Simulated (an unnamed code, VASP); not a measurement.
# InP: VASP beside the unnamed code

One calculation is typed for both programs; each brings its own data sets and cutoff. How far apart do they land? The cell is a member of a volume series, scaled by 1.04 from a relaxed one, so a pressure remains.

Method: plane waves, with VASP 6.6.1 beside it; single point at PBEsol, in the unnamed code.

### Step 1. Starting point

The structure is cubic, space group F-43m (No. 216). Conventional cell: a = 5.955 Å, b = 5.955 Å, c = 5.955 Å, α = 90.00°, β = 90.00°, γ = 90.00°. Nearest to In lie 4 P at 2.58 Å. Nearest to P lie 4 In at 2.58 Å. Farther neighbours are not listed.

### Step 2. The unnamed code: single point, PBEsol

The unnamed code runs on its default PAW (the set named soft_2) files.

With cell and atoms fixed, the geometry can't cause a difference; cores, projectors, grids and the points listed under the comparison can.

input.yaml

```yaml
crystal:
  lattice:
    - [0.0, 2.97767572, 2.97767572]
    - [2.97767572, 0.0, 2.97767572]
    - [2.97767572, 2.97767572, 0.0]
  atoms:
    - { symbol: In, position: [0.0, 0.0, 0.0] }
    - { symbol: P, position: [0.25, 0.25, 0.25] }
hamiltonian:
  xc: pbesol
  pseudopotentials: { kind: paw }
kpoints:
  mp_grid: { grid: [10, 10, 10] }
scf:
  occupations: { method: gaussian, width: 0.05 }
  n_extra_bands: 4
output:
  forces: true
  stress: true
  eigenvalues: true
  write_density: true
  write_potential: true
  elf: true
  volumetric_format: npy
```

Run with:

```sh
dft run input.yaml --threads 2 --pin off --max-ram 4608MiB --backend cpu --events-out ev --progress --plain --runs-dir out
```

Numbers of over 12 decimals in the logs are rounded to 6 here.

The program printed:

```text
scf.n_extra_bands = 4 over 9 filled bands (N_el = 18.0): the run solves 13 bands
Engine: dft, aarch64-unknown-linux-gnu
Pseudopotentials: kind: paw
Pseudopotential: In, paw, valence charge 13, recommended cutoff 420 eV (normal), In.paw
Pseudopotential: P, paw, valence charge 5, recommended cutoff 420 eV (normal), P.paw
Functional definition: PBEsol
  exchange = pbesol_x
  correlation = pbesol_c
Crystal: 2 atoms, lattice volume = 52.803 Å³
Basis set: ecut = 420 eV, 1037 PW (Γ), exchange–correlation on 60×60×60 points (8 copies of the dense FFT grid, shifted against one another)
Bands: 13, of which v1, the nominal top of the filled ones, is band 9 counted from 1 (8 counted from 0)
Symmetry: 24 space group operations
Space group: F-43m (ITA 216), of the structure as read, at distance tolerance 3.8e-5 Å
k-points: 47 of 1000 (time reversal used)
Non-local potential: In, projectors of the file, l = 0: 2, l = 1: 2, l = 2: 2, l = 3: 2
Non-local potential: P, projectors of the file, l = 0: 2, l = 1: 2, l = 2: 2
PAW form: soft (Blöchl's): semilocal exchange-correlation on the pseudo side does not see the compensation charge
PAW frozen core: In, regenerated for the run's functional, and the local potential with it (the file was generated under x = pbe(κ = 0.804, μ = 0.219515), c = pbe(β = 0.066725))
PAW frozen core: P, regenerated for the run's functional, and the local potential with it (the file was generated under x = pbe(κ = 0.804, μ = 0.219515), c = pbe(β = 0.066725))
PAW one-centre angular grid: In, 590 points (default); XC on 64 Gauss nodes
PAW one-centre angular grid: P, 110 points (default); XC on 64 Gauss nodes
Initial density: superposition of atomic densities (neutral atoms: chi_scale 0, normalization atom), corrected by the library's trained network
Initial wavefunctions: pseudopotential atomic-orbital guess
Functional: x = pbesol(κ = 0.804, μ = 0.123457), c = pbesol(β = 0.046)
SCF iter   1: F=—  HF=-6265.861502 eV  |F-HF|=—  |Δ(HF+E_count)|=         —  Δρ=5.40e-3  dr2=2.84e-2  ethr=1.77e-3  ⟨swp⟩=6.4  Hψ=4070  notcnv=0
preconditioner: auto → none  [insulator: Δε(μ)=0.313 eV  Ē_g=14.436 eV  σ=0.050 eV  W_gap=1.00  n_scr=14 (ndim 8)  ℏωp=21.7 eV  f_vac=0.029  D(μ)=0.00/eV (n_scr^D=0)  ε∞_Penn≈3.3]
SCF iter   2: F=—  HF=-6265.851791 eV  |F-HF|=—  |Δ(HF+E_count)|=   9.71e-3  Δρ=1.82e-3  dr2=1.74e-3  ethr=1.58e-4  ⟨swp⟩=2.8  Hψ=1344  notcnv=0
SCF iter   3: F=—  HF=-6265.851370 eV  |F-HF|=—  |Δ(HF+E_count)|=   4.21e-4  Δρ=5.26e-4  dr2=1.83e-4  ethr=9.67e-6  ⟨swp⟩=2.0  Hψ=1116  notcnv=0
SCF iter   4: F=—  HF=-6265.851397 eV  |F-HF|=—  |Δ(HF+E_count)|=   2.70e-5  Δρ=2.64e-4  dr2=4.12e-5  ethr=1.02e-6  ⟨swp⟩=2.1  Hψ=724  notcnv=0
SCF iter   5: F=—  HF=-6265.851412 eV  |F-HF|=—  |Δ(HF+E_count)|=   1.50e-5  Δρ=5.55e-5  dr2=2.50e-6  ethr=2.29e-7  ⟨swp⟩=2.3  Hψ=760  notcnv=0
SCF iter   6: F=-6265.851413 eV  HF=-6265.851413 eV  |F-HF|=7.82e-9  |Δ(HF+E_count)|=   4.69e-7  Δρ=6.04e-6  dr2=1.66e-8  ethr=5.56e-10  ⟨swp⟩=10.4  Hψ=5140  notcnv=0
SCF 1 converged in 6 iterations: F = -6265.851413 eV  dr2 = 1.66e-8
  greatest PAW one-centre occupation: 0.981 electrons in one spin orbital (limit 2), on the In atom at site 0 (counted from 0), in its partial waves of l = 2
SCF converged after 6 iterations
Free energy (F): -6265.851413 eV
Harris-Foulkes:  -6265.851413 eV  (|F-HF|=7.82e-9)
Internal energy: -6265.851413 eV  (E = F + TS)
E sigma→0 (E₀):  -6265.851413 eV
Fermi energy:    6.483342 eV
--- Per-component energies (eV) ---
  E_band       = -62.594330
  E_kinetic    = 312.119242
  E_local      = -1427.836226  (includes V_loc(G=0)·N_el)
  E_nonlocal   = 402.616196
  E_hartree    = 560.758773
  E_xc         = -273.454877
  E_vxc        = -159.304911  (∫ρ·V_xc dr)
  E_paw        = -4638.968107  (= ΣΔE_a)
  E_vpaw       = -311.708310  (= ΣTr[D̂ρ^β])
  E_aug_tail   = 0.000028  (compensation charges beyond the density's cutoff)
  E_ewald      = -1201.368440
  E_core_change = 0.281999  (= ΣΔE_core)
  E_smearing   = -0.000000  (= −TS)
  E_closure    = 0.000000  (closes the sum)
  Σ components = -6265.851413   (vs F -6265.851413, Δ=0.00e0)
--- Forces (eV/Å), atoms counted from 1 ---
  atom   1  In     0.00000000    -0.00000000     0.00000000
  atom   2  P     -0.00000000     0.00000000     0.00000000
  max |Σ_I F_I| component: 1.30e-16 eV/Å
--- Stress (GPa, compression-positive) ---
       -2.380563       0.000000      -0.000000
        0.000000      -2.380563       0.000000
       -0.000000       0.000000      -2.380563
  P = ⅓ Tr σ = -2.3806 GPa (-23.806 kbar)
--- Band table (eV; the first three rows and the last of 47) ---
  k-point 0: bands = [... 5 lower, -4.9257, 6.2999, 6.2999, 6.2999, 6.6594, 10.3108, 10.3108, 10.3108]
  k-point 1: bands = [... 5 lower, -4.8185, 5.0786, 6.1835, 6.1835, 7.5387, 10.3464, 10.4885, 10.4885]
  k-point 2: bands = [... 5 lower, -4.5105, 3.6117, 5.9184, 5.9184, 7.8978, 10.8475, 10.8475, 10.8919]
  k-point 46: bands = [... 5 lower, -2.6629, 0.8177, 3.5495, 3.5923, 9.9860, 10.1383, 12.2278, 12.7164]
```

Run time: 3.8 s. Hardware: 2 threads of Arm Neoverse N1, shared host; peak memory 0.34 GiB; 7.3 s of CPU time.

The run ends at a pressure of -2.38 GPa.

### Step 3. VASP: single point, PBEsol

The same cell, functional, mesh and smearing now go to VASP, with its own data sets and cutoff.

Lines of VASP's logs that name or quote its potential files are left out.

The input asks for a relaxation, which ended at its first step since no free force or stress exceeded the threshold; so it serves as a single point.

INCAR

```
SYSTEM = InP
PREC = Accurate
ENCUT = 400
EDIFF = 1E-08
NELM = 100
ISMEAR = 0
SIGMA = 0.05
LREAL = .FALSE.
ALGO = Normal
GGA = PS
NBANDS = 15
LORBIT = 11
LWAVE = .FALSE.
LCHARG = .FALSE.
KPAR = 12
IBRION = 2
NSW = 30
ISIF = 4
EDIFFG = -0.002
```

POSCAR

```
InP
1.0
    0.0000000000      2.9776757178      2.9776757178
    2.9776757178      0.0000000000      2.9776757178
    2.9776757178      2.9776757178      0.0000000000
In P
1 1
Direct
    0.0000000000      0.0000000000      0.0000000000
    0.2500000000      0.2500000000      0.2500000000
```

KPOINTS

```
Automatic mesh
0
Gamma
10 10 10
0 0 0
```

PAW data sets: In_d and P (PBE family, release 64).

Run with:

```sh
mpirun -np 12 vasp_std
```

The program printed:

```text
[banner, memory and clock lines left out]
running   12 mpi-ranks, on    1 nodes
 distrk:  each k-point on    1 cores,   12 groups
 distr:  one band on    1 cores,    1 groups

 POSCAR found type information on POSCAR InP
 POSCAR found :  2 types and       2 ions
|                                                                             |
|           W    W    AA    RRRRR   N    N  II  N    N   GGGG   !!!           |
|           W    W   A  A   R    R  NN   N  II  NN   N  G    G  !!!           |
|           W    W  A    A  R    R  N N  N  II  N N  N  G       !!!           |
|           W WW W  AAAAAA  RRRRR   N  N N  II  N  N N  G  GGG   !            |
|           WW  WW  A    A  R   R   N   NN  II  N   NN  G    G                |
|           W    W  A    A  R    R  N    N  II  N    N   GGGG   !!!           |
|                                                                             |
|     For optimal performance we recommend to set                             |
|       NCORE = 2 up to number-of-cores-per-socket                            |
|     NCORE specifies how many cores store one orbital (NPAR=cpu/NCORE).      |
|     This setting can greatly improve the performance of VASP for DFT.       |
|     The default, NCORE=1 might be grossly inefficient on modern             |
|     multi-core architectures or massively parallel machines. Do your        |
|     Unfortunately you need to use the default for GW and RPA                |
|     calculations (for HF NCORE is supported but not extensively tested      |
|     yet).                                                                   |
|                                                                             |

|                                                                             |
|               ----> ADVICE to this user running VASP <----                  |
|                                                                             |
|     You enforced a specific xc type in the INCAR file but a different       |
|     [... a line on the potential file left out ...]
|     I HOPE YOU KNOW WHAT YOU ARE DOING!                                     |
|                                                                             |

 LDA part: xc-table for (Slater+PW92), standard interpolation
 POSCAR, INCAR and KPOINTS ok, starting setup
 FFT: planning ... GRIDC
 FFT: planning ... GRID_SOFT
 FFT: planning ... GRID
 WAVECAR not read
 entering main loop
       N       E                     dE             d eps       ncg     rms          rms(c)
DAV:   1     0.102109820475E+03    0.10211E+03   -0.73300E+03  1447   0.107E+03
DAV:   2    -0.267209128506E+01   -0.10478E+03   -0.10065E+03  1543   0.275E+02
DAV:   3    -0.934512803217E+01   -0.66730E+01   -0.66438E+01  1858   0.736E+01
DAV:   4    -0.951711980047E+01   -0.17199E+00   -0.17192E+00  1809   0.130E+01
DAV:   5    -0.952511923768E+01   -0.79994E-02   -0.79992E-02  2115   0.228E+00    0.506E+00
DAV:   6    -0.917267943048E+01    0.35244E+00   -0.58820E-01  2237   0.135E+01    0.298E+00
DAV:   7    -0.914320179270E+01    0.29478E-01   -0.13268E-01  2055   0.322E+00    0.107E+00
DAV:   8    -0.914059275232E+01    0.26090E-02   -0.12716E-02  1859   0.138E+00    0.273E-01
DAV:   9    -0.914083087201E+01   -0.23812E-03   -0.12646E-03  1858   0.456E-01    0.146E-01
DAV:  10    -0.914087122940E+01   -0.40357E-04   -0.14295E-04  2145   0.978E-02    0.961E-02
DAV:  11    -0.914089863586E+01   -0.27406E-04   -0.28414E-05  1726   0.538E-02    0.125E-02
DAV:  12    -0.914089930091E+01   -0.66505E-06   -0.67618E-06  1907   0.431E-02    0.118E-02
DAV:  13    -0.914089935806E+01   -0.57149E-07   -0.49247E-07  1725   0.501E-03    0.964E-03
DAV:  14    -0.914089947903E+01   -0.12097E-06   -0.20397E-07  1606   0.429E-03    0.142E-03
DAV:  15    -0.914089945558E+01    0.23444E-07   -0.93562E-09  1647   0.893E-04    0.116E-03
DAV:  16    -0.914089945796E+01   -0.23792E-08   -0.97005E-10   992   0.307E-04
   1 F= -.91408995E+01 E0= -.91408995E+01  d E =-.914090E+01
 curvature:   0.00 expect dE= 0.000E+00 dE for cont linesearch  0.000E+00
 trial: gam= 0.00000 g(F)=  0.225E-47 g(S)=  0.295E-32 ort = 0.000E+00 (trialstep = 0.100E+01)
 search vector abs. value=  0.100E-09
 reached required accuracy - stopping structural energy minimisation
```

From OUTCAR (step 3):

```text
ion  position               nearest neighbor table
   1  0.000  0.000  0.000-   2 2.58   2 2.58   2 2.58   2 2.58
   2  0.250  0.250  0.250-   1 2.58   1 2.58   1 2.58   1 2.58

  LATTYP: Found a face centered cubic cell.
 ALAT       =     5.9553514356

 Subroutine GETGRP returns: Found 24 space group operations
 (whereof 24 operations were pure point group operations)

The static configuration has the point symmetry T_d .

 Found     47 irreducible k-points:

   k-points           NKPTS =     47   k-points in BZ     NKDIM =     47   number of bands    NBANDS=     15

   dimension x,y,z NGX =    28 NGY =   28 NGZ =   28
   dimension x,y,z NGXF=    56 NGYF=   56 NGZF=   56

   ENCUT  =  400.0 eV  29.40 Ry    5.42 a.u.   6.87  6.87  6.87*2*pi/ulx,y,z

   NELECT =      18.0000    total number of electrons

 k-points in reciprocal lattice and weights: Automatic mesh
   0.00000000  0.00000000  0.00000000       0.001
   0.10000000  0.00000000  0.00000000       0.008
   0.20000000  0.00000000  0.00000000       0.008
   0.30000000  0.00000000  0.00000000       0.008
   0.40000000  0.00000000  0.00000000       0.008
   0.50000000  0.00000000  0.00000000       0.004
   0.10000000  0.10000000  0.00000000       0.006
   0.20000000  0.10000000  0.00000000       0.024
   0.30000000  0.10000000  0.00000000       0.024
[...]
-0.30000000  0.40000000  0.20000000       0.024
  -0.30000000  0.50000000  0.20000000       0.012

 average (electrostatic) potential at core
       1 -95.9495       2 -83.2305

 E-fermi :   4.7630

 k-point     1 :       0.0000    0.0000    0.0000
  band No.  band energies     occupation
    ...
      5      -9.3454      2.00000
      6      -6.6476      2.00000
      7       4.5808      2.00000
      8       4.5808      2.00000
      9       4.5808      2.00000
     10       4.9382      0.00000
     11       8.5951      0.00000
     12       8.5951      0.00000
     13       8.5951      0.00000
     14      12.7173      0.00000
    ...

 k-point     2 :       0.1000    0.0000    0.0000
  band No.  band energies     occupation
    ...
      5      -9.3454      2.00000
      6      -6.5403      2.00000
      7       3.3582      2.00000
      8       4.4642      2.00000
      9       4.4642      2.00000
     10       5.8179      0.00000
     11       8.6303      0.00000
     12       8.7732      0.00000
     13       8.7732      0.00000
     14      13.2855      0.00000
    ...

 k-point     3 :       0.2000    0.0000    0.0000
  band No.  band energies     occupation
    ...
      5      -9.3445      2.00000
      6      -6.2319      2.00000
      7       1.8906      2.00000
      8       4.1988      2.00000
      9       4.1988      2.00000
     10       6.1764      0.00000
     11       9.1330      0.00000
     12       9.1330      0.00000
     13       9.1756      0.00000
     14      13.0186      0.00000
    ...

  Total       -0.7848808     -0.7848808     -0.7848808      0.0000000      0.0000000      0.0000000
  in kB      -23.8150813    -23.8150813    -23.8150813      0.0000000      0.0000000      0.0000000
  external PRESSURE =     -23.8150813 kB  Pullay stress =       0.0000000 kB

  energy-cutoff  :      400.00
  volume of cell :       52.80
      direct lattice vectors                 reciprocal lattice vectors
     0.000000000  2.977675718  2.977675718    -0.167916203  0.167916203  0.167916203
     2.977675718  0.000000000  2.977675718     0.167916203 -0.167916203  0.167916203
     2.977675718  2.977675718  0.000000000     0.167916203  0.167916203 -0.167916203

 POSITION                                       TOTAL-FORCE (eV/Angst)
 -----------------------------------------------------------------------------------
      0.00000      0.00000      0.00000        -0.000000      0.000000      0.000000
      1.48884      1.48884      1.48884         0.000000     -0.000000     -0.000000
 -----------------------------------------------------------------------------------
    total drift:                                0.000000      0.000000      0.000001

  FREE ENERGIE OF THE ION-ELECTRON SYSTEM (eV)
  ---------------------------------------------------
  free  energy   TOTEN  =        -9.1408994580 eV

  energy  without entropy=       -9.1408994577  energy(sigma->0) =       -9.14089946

 reached required accuracy - stopping structural energy minimisation

 total charge
# of ion       s       p       d       tot
------------------------------------------
    1        0.828   0.726   9.893  11.447
    2        1.033   1.449   0.000   2.482
--------------------------------------------------
tot          1.861   2.175   9.893  13.929

[... 3 further parts left out ...]
```

CONTCAR:

```
InP
   1.00000000000000
     0.0000000000000000    2.9776757178000000    2.9776757178000000
     2.9776757178000000    0.0000000000000000    2.9776757178000000
     2.9776757178000000    2.9776757178000000    0.0000000000000000
  In              P
     1     1
Direct
     0.0000000000000000    0.0000000000000000    0.0000000000000000
     0.2500000000000000    0.2500000000000000    0.2500000000000000
```

The run keeps the 24 symmetry operations of its start, so it cannot find a distortion of lower symmetry.

### Step 4. Comparison

Known differences besides the PAW data sets themselves: the cutoff is 420 eV in the unnamed code and 400 eV in VASP; the unnamed code makes its cores anew for this functional, VASP keeps those of its PBE data sets; VASP leaves aspherical gradient terms in its spheres out (LASPH is not set), the unnamed code keeps them. Total energies have different zeros and are not compared.

The two programs side by side:

```
              quantity  unnamed  VASP  difference
        pressure (GPa)   -2.38  -2.38        0.00
gap on the k mesh (eV)   0.360  0.357      +0.002
```

The unnamed code's pressure holds a Pulay correction of 0.03 GPa; VASP's holds none.

### Step 5. Further runs

An all-electron run, which needs no data sets, serves as referee.

```
                              run  difference in gap on the k mesh (eV)
                         as above                                0.0022
The unnamed code's all-electron LAPW method                                0.0010
```

The further unnamed-code run took 18 s on 2 threads of Arm Neoverse N1, shared host.

### Step 6. VASP: single point, PBEsol

A single point gives forces, pressure and levels at one fixed geometry, so differences don't come from the geometry; what else differs is listed under the comparison. The cell compared in this pair holds 53.82 Å³, against 52.80 Å³ for the pair before.

The input asks for a relaxation, which ended at its first step since no free force or stress exceeded the threshold; so it serves as a single point.

INCAR is that of step 3.

POSCAR

```
InP
1.0
    0.0000000000      2.9966423166      2.9966423166
    2.9966423166      0.0000000000      2.9966423166
    2.9966423166      2.9966423166      0.0000000000
In P
1 1
Direct
    0.0000000000      0.0000000000      0.0000000000
    0.2500000000      0.2500000000      0.2500000000
```

KPOINTS is that of step 3.

Run with:

```sh
mpirun -np 12 vasp_std
```

The program printed:

```text
[banner, memory and clock lines left out]
running   12 mpi-ranks, on    1 nodes
[...]
[... a notice as in an earlier step ...]

 [... a notice as in an earlier step ...]

 LDA part: xc-table for (Slater+PW92), standard interpolation
 POSCAR, INCAR and KPOINTS ok, starting setup
[...]
entering main loop
       N       E                     dE             d eps       ncg     rms          rms(c)
DAV:   1     0.103392423589E+03    0.10339E+03   -0.72948E+03  1431   0.109E+03
DAV:   2    -0.238454997876E+01   -0.10578E+03   -0.10189E+03  1529   0.275E+02
DAV:   3    -0.931305060247E+01   -0.69285E+01   -0.68943E+01  1837   0.754E+01
DAV:   4    -0.949135097883E+01   -0.17830E+00   -0.17825E+00  1838   0.133E+01
[...]
DAV:  14    -0.912287299873E+01   -0.12984E-06   -0.21459E-07  1620   0.425E-03    0.133E-03
DAV:  15    -0.912287297574E+01    0.22982E-07   -0.97814E-09  1669   0.909E-04    0.115E-03
DAV:  16    -0.912287297850E+01   -0.27558E-08   -0.99742E-10  1055   0.315E-04
   1 F= -.91228730E+01 E0= -.91228729E+01  d E =-.912287E+01
[...]
reached required accuracy - stopping structural energy minimisation
```

Parts of OUTCAR (step 6):

```text
  Total       -1.1384711     -1.1384711     -1.1384711      0.0000000      0.0000000     -0.0000000
  in kB      -33.8920524    -33.8920524    -33.8920524      0.0000000      0.0000000     -0.0000000
  external PRESSURE =     -33.8920524 kB  Pullay stress =       0.0000000 kB

 POSITION                                       TOTAL-FORCE (eV/Angst)
 -----------------------------------------------------------------------------------
      0.00000      0.00000      0.00000        -0.000000     -0.000000     -0.000000
      1.49832      1.49832      1.49832         0.000000      0.000000      0.000000
 -----------------------------------------------------------------------------------
    total drift:                                0.000000      0.000000      0.000001

  FREE ENERGIE OF THE ION-ELECTRON SYSTEM (eV)
  ---------------------------------------------------
  free  energy   TOTEN  =        -9.1228729785 eV

  energy  without entropy=       -9.1228728345  energy(sigma->0) =       -9.12287291

[... 2 parts as in an earlier step ...]

[... 2 further parts left out ...]
[key lines of the parts left out:]
E-fermi :   4.5184
```

(Continued in part 2 of 2.)

[Lines on the potential files, build, host, timing and source positions are cut from VASP's logs without a mark.]

[Logs are printed without paths, hosts, clocks, repeated set-up lines and the standing remarks that a program may print on its own settings, such as how far it seeks lower states.]

[Hosts, paths, dates, database ids (printed as entryN), source tags and the programs' standing remarks are cut or masked in the printed files.]
